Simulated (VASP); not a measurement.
# SnAs (P1) in VASP: notebook

Runs on SnAs. Level: r2SCAN. Tasks: single point.

Program: VASP 6.6.1. These are calculated values, not measurements. Logs are shortened: lines on timing, memory, paths and dates and some standing lists are left out, and cuts for length are marked.

**1. The cell of the first run**

The typed cell holds 2 atoms: a = 4.080 Å, b = 4.066 Å, c = 4.030 Å, α = 58.56°, β = 59.63°, γ = 59.78°.

**2. Single point, r2SCAN**

POSCAR

```
SnAs
1.0
    0.0017071452      2.8814914435      2.8881802581
    2.8925229960      0.0319565608      2.8579308425
    2.8700605587      2.8287895738      0.0544189982
Sn As
1 1
Direct
    0.9956600000      0.9983000000      0.0118100000
    0.4933900000      0.5039200000      0.5085500000
```

INCAR.step1

```
SYSTEM = SnAs
ALGO = Normal
EDIFF = 1E-4
ENCUT = 520
GGA = PE
ISMEAR = 1
LASPH = .True.
LCHARG = .False.
LREAL = .False.
LWAVE = .True.
NBANDS = 16
NELM = 100
PREC = Accurate
SIGMA = 0.1
```

INCAR.step2

```
SYSTEM = SnAs
ALGO = Normal
EDIFF = 1E-6
ENCUT = 520
ISIF = 2
ISMEAR = 1
ISTART = 1
LASPH = .True.
LCHARG = .False.
LMIXTAU = .True.
LREAL = .False.
LWAVE = .False.
METAGGA = R2SCAN
NBANDS = 16
NELM = 100
PREC = Accurate
SIGMA = 0.1
```

KPOINTS

```
k-points
0
Gamma
  6 6 6
  0 0 0
```

Potentials or basis: VASP PAW PBE potentials, release 64 (Sn_d, As).

Started as:

```sh
$ cat potpaw_PBE.64/Sn_d/POTCAR potpaw_PBE.64/As/POTCAR > POTCAR
$ cp INCAR.step1 INCAR
$ mpirun -np 1 vasp_std > vasp.out
$ cp INCAR.step2 INCAR
$ mpirun -np 1 vasp_std > vasp.out
```

OUTCAR:

```text
SYSTEM = SnAs
   EDIFF = 1E-6
   ENCUT = 520
   ISIF = 2
   ISMEAR = 1
   ISTART = 1
   LASPH = .True.
   LREAL = .False.
   METAGGA = R2SCAN
   NELM = 100
   PREC = Accurate

 ion  position               nearest neighbor table
   1  0.996  0.998  0.012-   2 2.82   2 2.84   2 2.85   2 2.86   2 2.87   2 2.89
   2  0.493  0.504  0.509-   1 2.82   1 2.84   1 2.85   1 2.86   1 2.87   1 2.89

  LATTYP: Found a triclinic cell.
 ALAT       =     4.0301686678
 B/A-ratio  =     1.4294598906
 C/A-ratio  =     1.0123092656
 COS(alpha) =     0.0008451241
 COS(beta)  =     0.5056020245
 COS(gamma) =     0.7096622321

  Lattice vectors:

 A1 = (  -2.8700605587,  -2.8287895738,  -0.0544189982)
 A2 = (  -5.7608764095,   0.0207453089,  -0.0241695826)
 A3 = (  -0.0017071452,  -2.8814914435,  -2.8881802581)

Analysis of symmetry for initial positions (statically):
=====================================================================
 Subroutine PRICEL returns:
 Original cell was already a primitive cell.

 Routine SETGRP: Setting up the symmetry group for a
 triclinic supercell.

 Subroutine GETGRP returns: Found  1 space group operations
 (whereof  1 operations were pure point group operations)
 out of a pool of  2 trial point group operations.

The static configuration has the point symmetry C_1 .

Analysis of symmetry for dynamics (positions and initial velocities):
=====================================================================
 Subroutine PRICEL returns:
 Original cell was already a primitive cell.

 Routine SETGRP: Setting up the symmetry group for a
 triclinic supercell.

 Subroutine GETGRP returns: Found  1 space group operations
 (whereof  1 operations were pure point group operations)
 out of a pool of  2 trial point group operations.

The dynamic configuration has the point symmetry C_1 .

 Subroutine INISYM returns: Found  1 space group operations
 (whereof  1 operations are pure point group operations),
 and found     1 'primitive' translations

----------------------------------------------------------------------------------------

                                     Primitive cell

  volume of cell :      46.5350

  direct lattice vectors                    reciprocal lattice vectors
     0.001707145  2.881491443  2.888180258    -0.173691571  0.172881009  0.173860813
     2.892522996  0.031956561  2.857930843     0.172198082 -0.178127226  0.177612913
[... 78 lines left out ...]
   ICHARG =      0    charge: 1-file 2-atom 10-const
   ISPIN  =      1    spin polarized calculation?
   LNONCOLLINEAR =      F non collinear calculations
   LSORBIT =      F    spin-orbit coupling
   LASPH  =      T    aspherical Exc in radial PAW
   ENCUT  =  520.0 eV  38.22 Ry    6.18 a.u.   7.59  7.56  7.49*2*pi/ulx,y,z
   NELM   =    100;   NELMIN=  2; NELMDL=  0     # of ELM steps
   EDIFF  = 0.1E-05   stopping-criterion for ELM
   LREAL  =      F    real-space projection
   EDIFFG = 0.1E-04   stopping-criterion for IOM
   NSW    =      0    number of steps for IOM
   IBRION =     -1    ionic relax: 0-MD 1-quasi-New 2-CG
   NFREE  =      0    steps in history (QN), initial steepest desc. (CG)
   ISIF   =      2    stress and relaxation
   ISYM   =      2    0-nonsym 1-usesym 2-fastsym
   POTIM  = 0.5000    time-step for ionic-motion
   TEBEG  =    0.0;   TEEND  =   0.0 temperature during run
   PSTRESS=    0.0 pullay stress
   NELECT =      19.0000    total number of electrons
   NUPDOWN=      -1.0000    fix difference up-down
   EMIN   =  10.00;   EMAX   =-10.00  energy-range for DOS
   EFERMI =   0.00;   METHOD = LEGACY
   ISMEAR =     1;   SIGMA  =   0.10  broadening in eV -4-tet -1-fermi 0-gaus
   EFERMI_NEDOS =   21; number of points for ismear=-14 and -15
   IALGO  =     38    algorithm
   IMIX   =      4    mixing-type and parameters
     AMIX     =   0.40;   BMIX     =  1.00
     AMIX_MAG =   1.60;   BMIX_MAG =  1.00
  volume/ion in A,a.u.               =      23.27       157.02
  Fermi-wavevector in a.u.,A,eV,Ry     =   1.214505  2.295082 20.068898  1.475022
  Thomas-Fermi vector in A             =   2.349923
   LORBIT       =      0    0 simple, 1 ext, 2 COOP (PROOUT), +10 PAW based schemes
   METAGGA = R2SCAN    functional components
   LHFCALC =     F    Hartree Fock is set to
   AEXX    =    0.0000 exact exchange contribution
   IVDW    =     0    specifies the selected vdW correction
   LEPSILON=     F    determine dielectric tensor
   LRPA    =     F    only Hartree local field effects (RPA)
 non-spin polarized calculation
 Methfessel and Paxton  Order N= 1 SIGMA  =   0.10
  energy-cutoff  :      520.00
  volume of cell :       46.54
 maximum number of plane-waves:      1274
   NGX = 15   NGY = 15   NGZ = 15

 number of electron      19.0000001 magnetization

 Free energy of the ion-electron system (eV)
  ---------------------------------------------------
  ext. energy  EPLUGINS =         0.00000000
  ---------------------------------------------------
  free energy    TOTEN  =       -39.49755098 eV

  energy without entropy =      -39.49786317  energy(sigma->0) =      -39.49765504

 E-fermi :   6.7450     XC(G=0): -11.0096

 val. band max:        6.7161594397   @ k =  -0.1667  -0.3333   0.1667
 cond. band min:       6.7569547733   @ k =  -0.3333   0.1667   0.1667
 fundamental gap:      0.0407953337
 Fermi energy:         6.7450281225

 k-point     1 :       0.0000    0.0000    0.0000
  band No.  band energies     occupation
      1     -15.2485      2.00000
      2     -15.2431      2.00000
      3     -15.2272      2.00000
      4     -15.2260      2.00000
      5     -15.2236      2.00000
      6      -6.7976      2.00000
[... 433 lines left out ...]
      3     -15.2204      2.00000
      4     -15.2091      2.00000
      5     -15.1992      2.00000
      6      -4.5388      2.00000
[... 8 lines left out ...]
     15      18.1973      0.00000
     16      18.5525      0.00000

 [... further k-points ...]
[... 5 lines left out ...]
  --------------------------------------------------------------------------------------
  -------------------------------------------------------------------------------------
  Total        0.0936015      0.5952166      0.4932223      0.0908722     -0.2908816     -0.1125907
  in kB        3.2226515     20.4929953     16.9813855      3.1286830    -10.0149007     -3.8764380
  external PRESSURE =      13.5656774 kB  Pullay stress =       0.0000000 kB

 VOLUME and BASIS-vectors are now :
 -----------------------------------------------------------------------------
  energy-cutoff  :      520.00
  volume of cell :       46.54
      direct lattice vectors                 reciprocal lattice vectors
     0.001707145  2.881491443  2.888180258    -0.173691571  0.172881009  0.173860813
     2.892522996  0.031956561  2.857930843     0.172198082 -0.178127226  0.177612913
     2.870060559  2.828789574  0.054418998     0.174982233  0.179418501 -0.179106409

 POSITION                                       TOTAL-FORCE (eV/Angst)
 -----------------------------------------------------------------------------------
      2.92320      2.93430      5.72936         0.003983     -0.032824      0.020261
      2.91801      2.87638      2.89284        -0.003983      0.032824     -0.020261
 -----------------------------------------------------------------------------------
    total drift:                               -0.000227      0.000186     -0.000238

  FREE ENERGIE OF THE ION-ELECTRON SYSTEM (eV)
  ---------------------------------------------------
  free  energy   TOTEN  =       -39.4975509778 eV

  energy  without entropy=      -39.4978631728  energy(sigma->0) =      -39.49765504
```

OUTCAR.step1:

```text
SYSTEM = SnAs
   EDIFF = 1E-4
   ENCUT = 520
   GGA = PE
   ISMEAR = 1
   LASPH = .True.
   LREAL = .False.
[... 681 lines left out ...]
      2.92320      2.93430      5.72936         0.007693     -0.037725      0.022104
      2.91801      2.87638      2.89284        -0.007693      0.037725     -0.022104
 -----------------------------------------------------------------------------------
    total drift:                                0.000077      0.000036     -0.000028

  FREE ENERGIE OF THE ION-ELECTRON SYSTEM (eV)
  ---------------------------------------------------
  free  energy   TOTEN  =        -8.5596552974 eV

  energy  without entropy=       -8.5600764338  energy(sigma->0) =       -8.55979568
```

OSZICAR.step1:

```text
N       E                     dE             d eps       ncg     rms          rms(c)
DAV:   1     0.115616016792E+03    0.11562E+03   -0.90463E+03  3656   0.146E+03
DAV:   2     0.452797680312E+00   -0.11516E+03   -0.11164E+03  3928   0.364E+02
DAV:   3    -0.844876587334E+01   -0.89016E+01   -0.88531E+01  4480   0.834E+01
DAV:   4    -0.865044218440E+01   -0.20168E+00   -0.20164E+00  4288   0.135E+01
DAV:   5    -0.865708271767E+01   -0.66405E-02   -0.66405E-02  5200   0.234E+00    0.271E+00
DAV:   6    -0.856303589495E+01    0.94047E-01   -0.18011E-01  5400   0.408E+00    0.159E+00
DAV:   7    -0.855909377766E+01    0.39421E-02   -0.45185E-02  4928   0.147E+00    0.560E-01
DAV:   8    -0.855960644257E+01   -0.51266E-03   -0.46972E-03  4608   0.725E-01    0.652E-02
DAV:   9    -0.855965529743E+01   -0.48855E-04   -0.54504E-04  4872   0.282E-01
   1 F= -.85596553E+01 E0= -.85597957E+01  d E =0.421136E-03
```

Wall time 3.1 min (1 thread of Intel Xeon 6975P-C (Granite Rapids), shared host); peak memory 0.22 GiB.

What came out:

| Item | Value |
| --- | --- |
| Free energy | -39.4976 eV |
| Pressure | 1.4 GPa |
| Largest force | 0.039 eV/Å |
| Band gap on the k mesh | zero (an odd number of electrons rules out a gap without spin polarisation) |

Forces in eV/Å, atoms in the order of the input:
```
Sn   0.004 -0.033  0.020
As  -0.004  0.033 -0.020
```

Stress tensor (GPa, compression positive):
```
 0.32  0.31 -0.39
 0.31  2.05 -1.00
-0.39 -1.00  1.70
```

Levels at points of the mesh, in eV from the Fermi level:
| k point | band 6 | band 7 | band 8 | band 9 | band 10 | band 11 | band 12 | band 13 |
| --- | --- | --- | --- | --- | --- | --- | --- | --- |
| (0.00, 0.00, 0.00) | -13.54 | -2.09 | -1.22 | -0.92 | -0.77 | 5.87 | 6.24 | 6.39 |
| (0.50, 0.00, 0.00) | -11.40 | -8.61 | -0.49 | -0.30 | 1.46 | 1.88 | 2.04 | 3.17 |
| (0.00, 0.50, 0.00) | -11.34 | -8.51 | -0.53 | -0.45 | 1.43 | 1.71 | 1.78 | 2.97 |
| (0.50, 0.50, 0.00) | -10.71 | -5.83 | -5.34 | -3.37 | -3.15 | 3.37 | 8.10 | 8.54 |
| (0.00, 0.00, 0.50) | -11.29 | -8.43 | -0.57 | -0.55 | 1.33 | 1.62 | 1.64 | 2.83 |
| (0.50, 0.00, 0.50) | -10.69 | -5.84 | -5.36 | -3.37 | -3.17 | 3.36 | 8.13 | 8.48 |
| (0.00, 0.50, 0.50) | -10.83 | -5.82 | -5.22 | -3.42 | -3.00 | 3.44 | 8.34 | 8.50 |
| (0.50, 0.50, 0.50) | -11.40 | -8.62 | -0.48 | -0.30 | 1.48 | 1.92 | 2.02 | 3.18 |

Caveat: the PAW data sets were made with another functional, which shifts forces and pressure a little; spin-orbit coupling is left out, which moves the levels of the heavy elements.

**3. Single point, r2SCAN**

This run uses another cell than the first one, of 23.38 Å³/atom.

POSCAR

```
SnAs
1.0
    0.0017100000      2.8863100000      2.8930100000
    2.8973600000      0.0320100000      2.8627100000
    2.8748600000      2.8335200000      0.0545100000
Sn As
1 1
Direct
    0.9956600000      0.9983000000      0.0118100000
    0.4933900000      0.5039200000      0.5085500000
```

INCAR.step1

```
SYSTEM = SnAs
ALGO     = Normal         ! electronic algorithm
EDIFF    = 1E-4           ! SCF threshold, eV
ENCUT    = 520            ! plane-wave cutoff, eV
GGA      = PE             ! functional
ISMEAR   = 1              ! smearing method
LASPH    = .TRUE.         ! aspherical terms in the spheres
LCHARG   = .FALSE.        ! write CHGCAR
LREAL    = .FALSE.        ! projectors in reciprocal space
LWAVE    = .TRUE.         ! write WAVECAR
NBANDS   = 16             ! bands
NELM     = 100            ! most SCF steps
PREC     = Accurate       ! precision mode
SIGMA    = 0.1            ! smearing width, eV
```

INCAR.step2

```
SYSTEM = SnAs
ALGO     = Normal         ! electronic algorithm
EDIFF    = 1E-6           ! SCF threshold, eV
ENCUT    = 520            ! plane-wave cutoff, eV
ISIF     = 2              ! what is computed and relaxed
ISMEAR   = 1              ! smearing method
ISTART   = 1            
LASPH    = .TRUE.         ! aspherical terms in the spheres
LCHARG   = .FALSE.        ! write CHGCAR
LMIXTAU  = .TRUE.       
LREAL    = .FALSE.        ! projectors in reciprocal space
LWAVE    = .FALSE.        ! write WAVECAR
METAGGA  = R2SCAN         ! meta-GGA
NBANDS   = 16             ! bands
NELM     = 100            ! most SCF steps
PREC     = Accurate       ! precision mode
SIGMA    = 0.1            ! smearing width, eV
```

KPOINTS

```
k-points
0
G
  6 6 6
  0 0 0
```

Potentials or basis: VASP PAW PBE potentials, release 64 (Sn_d, As).

Started as:

```sh
$ cat potpaw_PBE.64/Sn_d/POTCAR potpaw_PBE.64/As/POTCAR > POTCAR
$ cp INCAR.step1 INCAR
$ mpirun -np 1 vasp_std > vasp.out
$ cp INCAR.step2 INCAR
$ mpirun -np 1 vasp_std > vasp.out
```

OUTCAR:

```text
SYSTEM = SnAs
   EDIFF = 1E-6
   ENCUT = 520
   ISIF = 2
   ISMEAR = 1
   ISTART = 1
   LASPH = .TRUE.
   LREAL = .FALSE.
   METAGGA = R2SCAN
   NELM = 100
   PREC = Accurate

 ion  position               nearest neighbor table
   1  0.996  0.998  0.012-   2 2.83   2 2.84   2 2.86   2 2.86   2 2.88   2 2.89
   2  0.493  0.504  0.509-   1 2.83   1 2.84   1 2.86   1 2.86   1 2.88   1 2.89

  LATTYP: Found a triclinic cell.
 ALAT       =     4.0369080928
 B/A-ratio  =     1.4294598906
 C/A-ratio  =     1.0123092656
 COS(alpha) =     0.0008451242
 COS(beta)  =     0.5056020245
 COS(gamma) =     0.7096622321

[... 630 lines left out ...]
      5     -15.2574      2.00000
      6      -4.5760      2.00000
[... 8 lines left out ...]
     15      18.1112      0.00000
     16      18.4779      0.00000

 [... further k-points ...]
[... 5 lines left out ...]
  --------------------------------------------------------------------------------------
  -------------------------------------------------------------------------------------
  Total       -0.0118064      0.4781575      0.3789522      0.0908256     -0.2901441     -0.1125577
  in kB       -0.4044559     16.3803977     12.9818901      3.1114422     -9.9395604     -3.8559257
  external PRESSURE =       9.6526106 kB  Pullay stress =       0.0000000 kB

 VOLUME and BASIS-vectors are now :
 -----------------------------------------------------------------------------
  energy-cutoff  :      520.00
  volume of cell :       46.77
      direct lattice vectors                 reciprocal lattice vectors
     0.001710000  2.886310000  2.893010000    -0.173401601  0.172592392  0.173570561
     2.897360000  0.032010000  2.862710000     0.171910605 -0.177829851  0.177316397
     2.874860000  2.833520000  0.054510000     0.174690109  0.179118971 -0.178807400

 POSITION                                       TOTAL-FORCE (eV/Angst)
 -----------------------------------------------------------------------------------
      2.92809      2.93920      5.73894         0.003440     -0.031575      0.019569
      2.92289      2.88119      2.89768        -0.003440      0.031575     -0.019569
 -----------------------------------------------------------------------------------
    total drift:                               -0.000313      0.000155     -0.000203

  FREE ENERGIE OF THE ION-ELECTRON SYSTEM (eV)
  ---------------------------------------------------
  free  energy   TOTEN  =       -39.4993235704 eV

  energy  without entropy=      -39.4996397345  energy(sigma->0) =      -39.49942896
```

OUTCAR.step1:

```text
SYSTEM = SnAs
   EDIFF = 1E-4
   ENCUT = 520
   GGA = PE
   ISMEAR = 1
   LASPH = .TRUE.
   LREAL = .FALSE.
[... 681 lines left out ...]
      2.92809      2.93920      5.73894         0.007263     -0.036620      0.021462
      2.92289      2.88119      2.89768        -0.007263      0.036620     -0.021462
 -----------------------------------------------------------------------------------
    total drift:                                0.000051     -0.000048     -0.000099

  FREE ENERGIE OF THE ION-ELECTRON SYSTEM (eV)
  ---------------------------------------------------
  free  energy   TOTEN  =        -8.5643997503 eV

  energy  without entropy=       -8.5648284697  energy(sigma->0) =       -8.56454266
```

OSZICAR.step1:

```text
N       E                     dE             d eps       ncg     rms          rms(c)
DAV:   1     0.114611358049E+03    0.11461E+03   -0.91120E+03  3608   0.147E+03
DAV:   2     0.338976938481E+00   -0.11427E+03   -0.11104E+03  3920   0.356E+02
DAV:   3    -0.846377427517E+01   -0.88028E+01   -0.87522E+01  4560   0.831E+01
DAV:   4    -0.865512528782E+01   -0.19135E+00   -0.19131E+00  4264   0.132E+01
DAV:   5    -0.866154860468E+01   -0.64233E-02   -0.64232E-02  5152   0.228E+00    0.269E+00
DAV:   6    -0.856754226923E+01    0.94006E-01   -0.18111E-01  5344   0.408E+00    0.158E+00
DAV:   7    -0.856381040799E+01    0.37319E-02   -0.44618E-02  4936   0.145E+00    0.559E-01
DAV:   8    -0.856434973683E+01   -0.53933E-03   -0.46234E-03  4544   0.717E-01    0.652E-02
DAV:   9    -0.856439975027E+01   -0.50013E-04   -0.54284E-04  4872   0.280E-01
   1 F= -.85643998E+01 E0= -.85645427E+01  d E =0.428719E-03
```

It took 2.7 min on 1 thread of Intel Xeon 6975P-C (Granite Rapids), shared host; peak memory 0.23 GiB.

Results:

| Item | Value |
| --- | --- |
| Free energy | -39.4993 eV |
| Pressure | 1.0 GPa |
| Largest force | 0.037 eV/Å |
| Band gap on the k mesh | zero (an odd number of electrons rules out a gap without spin polarisation) |

Forces in eV/Å, atoms in the order of the input:
```
Sn   0.003 -0.032  0.020
As  -0.003  0.032 -0.020
```

Caveat: the PAW data sets were made with another functional, which shifts forces and pressure a little; spin-orbit coupling is left out, which moves the levels of the heavy elements.

(Part 1 of 3 ends here.)

The gap in the log of VASP goes by the Fermi energy; the results here count the filled bands.